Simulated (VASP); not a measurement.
# ScCuO2 (R-3m) in VASP: single point with r2SCAN

Aim: the single point of ScCuO2 with r2SCAN.

Everything below comes from runs of VASP 6.6.1. Logs are shortened: lines on timing, memory, paths and dates and some standing lists are left out, and cuts for length are marked.

## Step 1: The cell of the first run

Symmetry: R-3m, No. 166, trigonal system. The conventional cell has a = 3.250 Å, b = 3.250 Å, c = 17.274 Å, α = 90.00°, β = 90.00°, γ = 120.00°. Sc (site symmetry -3m) has 6 O at 2.16 Å within 2.9 Å. O (site symmetry 3m) has 1 Cu at 1.82 Å and 3 Sc at 2.16 Å within 2.4 Å. Within 2.4 Å of Cu (site symmetry -3m) lie 2 O at 1.82 Å.

## Step 2: Single point, r2SCAN

The input, POSCAR:

```
ScCuO2
1.0
    0.0000000000     -1.8766121800    -11.5163291800
   -3.2504047800      0.0000000000      0.0000000000
    0.0000000000      1.8766222800     -5.7581645900
Sc O Cu
2 4 2
Direct
    0.0000000000      0.5000000000      0.5000000000
    0.5000000000      0.0000000000      0.5000000000
    0.8948000000      0.0000000000      0.8948000000
    0.3948000000      0.5000000000      0.8948000000
    0.6052000000      0.5000000000      0.1052000000
    0.1052000000      0.0000000000      0.1052000000
    0.0000000000      0.0000000000      0.0000000000
    0.5000000000      0.5000000000      0.0000000000
```

The input, INCAR.step1:

```
SYSTEM = ScCuO2
ALGO = Normal
EDIFF = 1E-4
ENCUT = 520
GGA = PE
ISMEAR = -1
LASPH = .TRUE.
LCHARG = .FALSE.
LREAL = .FALSE.
LWAVE = .TRUE.
NBANDS = 44
NELM = 100
PREC = Accurate
SIGMA = 0.0328
```

The input, INCAR.step2:

```
SYSTEM = ScCuO2
ALGO = Normal
EDIFF = 1E-7
ENCUT = 520
ISIF = 2
ISMEAR = -1
ISTART = 1
LASPH = .TRUE.
LCHARG = .FALSE.
LMIXTAU = .TRUE.
LREAL = .FALSE.
LWAVE = .FALSE.
METAGGA = R2SCAN
NBANDS = 44
NELM = 100
PREC = Accurate
SIGMA = 0.0328
```

The input, KPOINTS:

```
k-points
0
G
  4 6 7
  0 0 0
```

Potentials or basis: VASP PAW PBE potentials, release 64 (Sc_sv, O, Cu).

On the command line:

```
> cat potpaw_PBE.64/Sc_sv/POTCAR potpaw_PBE.64/O/POTCAR potpaw_PBE.64/Cu/POTCAR > POTCAR
> cp INCAR.step1 INCAR
> mpirun -np 1 vasp_std > vasp.out
> cp INCAR.step2 INCAR
> mpirun -np 1 vasp_std > vasp.out
```

OUTCAR:

```text
SYSTEM = ScCuO2
   EDIFF = 1E-7
   ENCUT = 520
   ISIF = 2
   ISMEAR = -1
   ISTART = 1
   LASPH = .TRUE.
   LREAL = .FALSE.
   METAGGA = R2SCAN
   NELM = 100
   PREC = Accurate

 ion  position               nearest neighbor table
   1  0.000  0.500  0.500-   4 2.16   5 2.16   6 2.16   6 2.16   3 2.16   3 2.16   2 3.25   2 3.25
                             2 3.25   2 3.25
   2  0.500  0.000  0.500-   6 2.16   3 2.16   4 2.16   4 2.16   5 2.16   5 2.16   1 3.25   1 3.25
                             1 3.25   1 3.25
   3  0.895  0.000  0.895-   7 1.82   2 2.16   1 2.16   1 2.16
   4  0.395  0.500  0.895-   8 1.82   1 2.16   2 2.16   2 2.16
   5  0.605  0.500  0.105-   8 1.82   1 2.16   2 2.16   2 2.16
   6  0.105  0.000  0.105-   7 1.82   2 2.16   1 2.16   1 2.16
   7  0.000  0.000  0.000-   3 1.82   6 1.82
   8  0.500  0.500  0.000-   5 1.82   4 1.82

  LATTYP: Found a simple monoclinic cell.
 ALAT       =     5.6298567400
 B/A-ratio  =     0.5773512418
 C/A-ratio  =     1.0757379489
 COS(beta)  =    -0.3098653642

  Lattice vectors:

 A1 = (   0.0000000000,  -5.6298567400,   0.0000000000)
 A2 = (  -3.2504047800,   0.0000000000,   0.0000000000)
 A3 = (   0.0000000000,   1.8766222800,  -5.7581645900)

Analysis of symmetry for initial positions (statically):
=====================================================================
 Subroutine PRICEL returns following result:

  LATTYP: Found a trigonal (rhomboedric) cell.
 ALAT       =     6.0562497119
 COS(alpha) =     0.8559751761

  Lattice vectors:

 A1 = (   1.6252023900,  -0.9383060900,  -5.7581645900)
 A2 = (  -1.6252023900,  -0.9383060900,  -5.7581645900)
 A3 = (   0.0000000000,   1.8766222800,  -5.7581645900)

   2 primitive cells build up your supercell.

 Routine SETGRP: Setting up the symmetry group for a
 simple monoclinic supercell.

 Subroutine GETGRP returns: Found  4 space group operations
 (whereof  4 operations were pure point group operations)
 out of a pool of  4 trial point group operations.

The static configuration has the point symmetry C_2h.

Analysis of symmetry for dynamics (positions and initial velocities):
=====================================================================
 Subroutine PRICEL returns following result:

  LATTYP: Found a trigonal (rhomboedric) cell.
 ALAT       =     6.0562497119
 COS(alpha) =     0.8559751761
[... 122 lines left out ...]
   EDIFFG = 0.1E-05   stopping-criterion for IOM
   NSW    =      0    number of steps for IOM
   IBRION =     -1    ionic relax: 0-MD 1-quasi-New 2-CG
   NFREE  =      0    steps in history (QN), initial steepest desc. (CG)
   ISIF   =      2    stress and relaxation
   ISYM   =      2    0-nonsym 1-usesym 2-fastsym
   POTIM  = 0.5000    time-step for ionic-motion
   TEBEG  =    0.0;   TEEND  =   0.0 temperature during run
   PSTRESS=    0.0 pullay stress
   NELECT =      68.0000    total number of electrons
   NUPDOWN=      -1.0000    fix difference up-down
   EMIN   =  10.00;   EMAX   =-10.00  energy-range for DOS
   EFERMI =   0.00;   METHOD = LEGACY
   ISMEAR =    -1;   SIGMA  =   0.03  broadening in eV -4-tet -1-fermi 0-gaus
   EFERMI_NEDOS =   21; number of points for ismear=-14 and -15
   IALGO  =     38    algorithm
   IMIX   =      4    mixing-type and parameters
     AMIX     =   0.40;   BMIX     =  1.00
     AMIX_MAG =   1.60;   BMIX_MAG =  1.00
  volume/ion in A,a.u.               =      13.17        88.88
  Fermi-wavevector in a.u.,A,eV,Ry     =   1.414723  2.673439 27.231273  2.001442
  Thomas-Fermi vector in A             =   2.536236
   LORBIT       =      0    0 simple, 1 ext, 2 COOP (PROOUT), +10 PAW based schemes
   METAGGA = R2SCAN    functional components
   LHFCALC =     F    Hartree Fock is set to
   AEXX    =    0.0000 exact exchange contribution
   IVDW    =     0    specifies the selected vdW correction
   LEPSILON=     F    determine dielectric tensor
   LRPA    =     F    only Hartree local field effects (RPA)
 non-spin polarized calculation
  energy-cutoff  :      520.00
  volume of cell :      105.37
 maximum number of plane-waves:      2872
 NGX is ok and might be reduce to    90
   NGX = 43   NGY = 13   NGZ = 23

 number of electron      67.9999973 magnetization

 Free energy of the ion-electron system (eV)
  ---------------------------------------------------
  ext. energy  EPLUGINS =         0.00000000
  ---------------------------------------------------
  free energy    TOTEN  =       -88.97423264 eV

  energy without entropy =      -88.97423264  energy(sigma->0) =      -88.97423264

 E-fermi :   4.1791     XC(G=0): -11.1869

 val. band max:        3.4353909773   @ k =   0.5000   0.5000   0.0000
 cond. band min:       5.8112625884   @ k =   0.5000   0.5000   0.0000
 fundamental gap:      2.3758716111
 Fermi energy:         4.1790734446

 k-point     1 :       0.0000    0.0000    0.0000
  band No.  band energies     occupation
      1     -47.6614      2.00000
      2     -47.6093      2.00000
      3     -25.6681      2.00000
      4     -25.4491      2.00000
      5     -25.2881      2.00000
      6     -25.2185      2.00000
[... 1117 lines left out ...]
     43       9.2810      0.00000
     44       9.3279      0.00000

 [... further k-points ...]

------------------------ aborting loop because EDIFF is reached ----------------------------------------

  FORCE on cell =-STRESS in cart. coord.  units (eV):
  Direction    XX          YY          ZZ          XY          YZ          ZX
  --------------------------------------------------------------------------------------
  -------------------------------------------------------------------------------------
  Total       -3.0171061     -3.0046829     -2.0220966      0.0000000      0.0002340      0.0000000
  in kB      -45.8756567    -45.6867594    -30.7463536      0.0000000      0.0035586      0.0000000
  external PRESSURE =     -40.7695899 kB  Pullay stress =       0.0000000 kB

 VOLUME and BASIS-vectors are now :
 -----------------------------------------------------------------------------
  energy-cutoff  :      520.00
  volume of cell :      105.37
      direct lattice vectors                 reciprocal lattice vectors
     0.000000000 -1.876612180-11.516329180     0.000000000 -0.177624413 -0.057888920
    -3.250404780  0.000000000  0.000000000    -0.307653990  0.000000000  0.000000000
     0.000000000  1.876622280 -5.758164590     0.000000000  0.355248826 -0.057888609

 POSITION                                       TOTAL-FORCE (eV/Angst)
 -----------------------------------------------------------------------------------
     -1.62520      0.93831     -2.87908        -0.000000      0.000000      0.000000
      0.00000      0.00001     -8.63725        -0.000000      0.000000      0.000000
      0.00000      0.00001    -15.45722        -0.000000     -0.000238      0.835561
     -1.62520      0.93832     -9.69905         0.000000     -0.000238      0.835561
     -1.62520     -0.93831     -7.57544        -0.000000      0.000238     -0.835561
      0.00000      0.00000     -1.81728        -0.000000      0.000238     -0.835561
      0.00000      0.00000      0.00000        -0.000000      0.000000     -0.000000
     -1.62520     -0.93831     -5.75816         0.000000     -0.000000     -0.000000
 -----------------------------------------------------------------------------------
    total drift:                                0.000000     -0.000000      0.000000

  FREE ENERGIE OF THE ION-ELECTRON SYSTEM (eV)
  ---------------------------------------------------
  free  energy   TOTEN  =       -88.9742326361 eV

  energy  without entropy=      -88.9742326361  energy(sigma->0) =      -88.97423264
```

OUTCAR.step1:

```text
SYSTEM = ScCuO2
   EDIFF = 1E-4
   ENCUT = 520
   GGA = PE
   ISMEAR = -1
   LASPH = .TRUE.
[... 1391 lines left out ...]
      0.00000      0.00000     -1.81728         0.000000      0.000025     -0.892903
      0.00000      0.00000      0.00000         0.000000      0.000000     -0.000000
     -1.62520     -0.93831     -5.75816        -0.000000      0.000000      0.000000
 -----------------------------------------------------------------------------------
    total drift:                                0.000000     -0.000000      0.000000

  FREE ENERGIE OF THE ION-ELECTRON SYSTEM (eV)
  ---------------------------------------------------
  free  energy   TOTEN  =       -58.7261817944 eV

  energy  without entropy=      -58.7261817944  energy(sigma->0) =      -58.72618179
```

Run time: 28 min. Hardware: 1 thread of Intel Xeon Platinum 8488C (Sapphire Rapids), shared host; peak memory 0.5 GiB.

What came out:

```yaml
Free_energy: -88.9742 eV
Pressure: -4.1 GPa
Largest_force: 0.836 eV/Å
Band_gap_on_the_k_mesh: 2.38 eV
```

Forces on the atoms (eV/Å):
```
Sc   0.000  0.000  0.000
Sc   0.000  0.000  0.000
O    0.000  0.000  0.836
O    0.000  0.000  0.836
O    0.000  0.000 -0.836
O    0.000  0.000 -0.836
Cu   0.000  0.000  0.000
Cu   0.000  0.000  0.000
```

Stress tensor (GPa, compression positive):
```
-4.59  0.00  0.00
 0.00 -4.57  0.00
 0.00  0.00 -3.07
```

Caveat: the cell stands under tension; the PAW data sets were made with another functional, which shifts forces and pressure a little. r2SCAN opens gaps a little over a GGA but as a rule still falls short of measured ones.
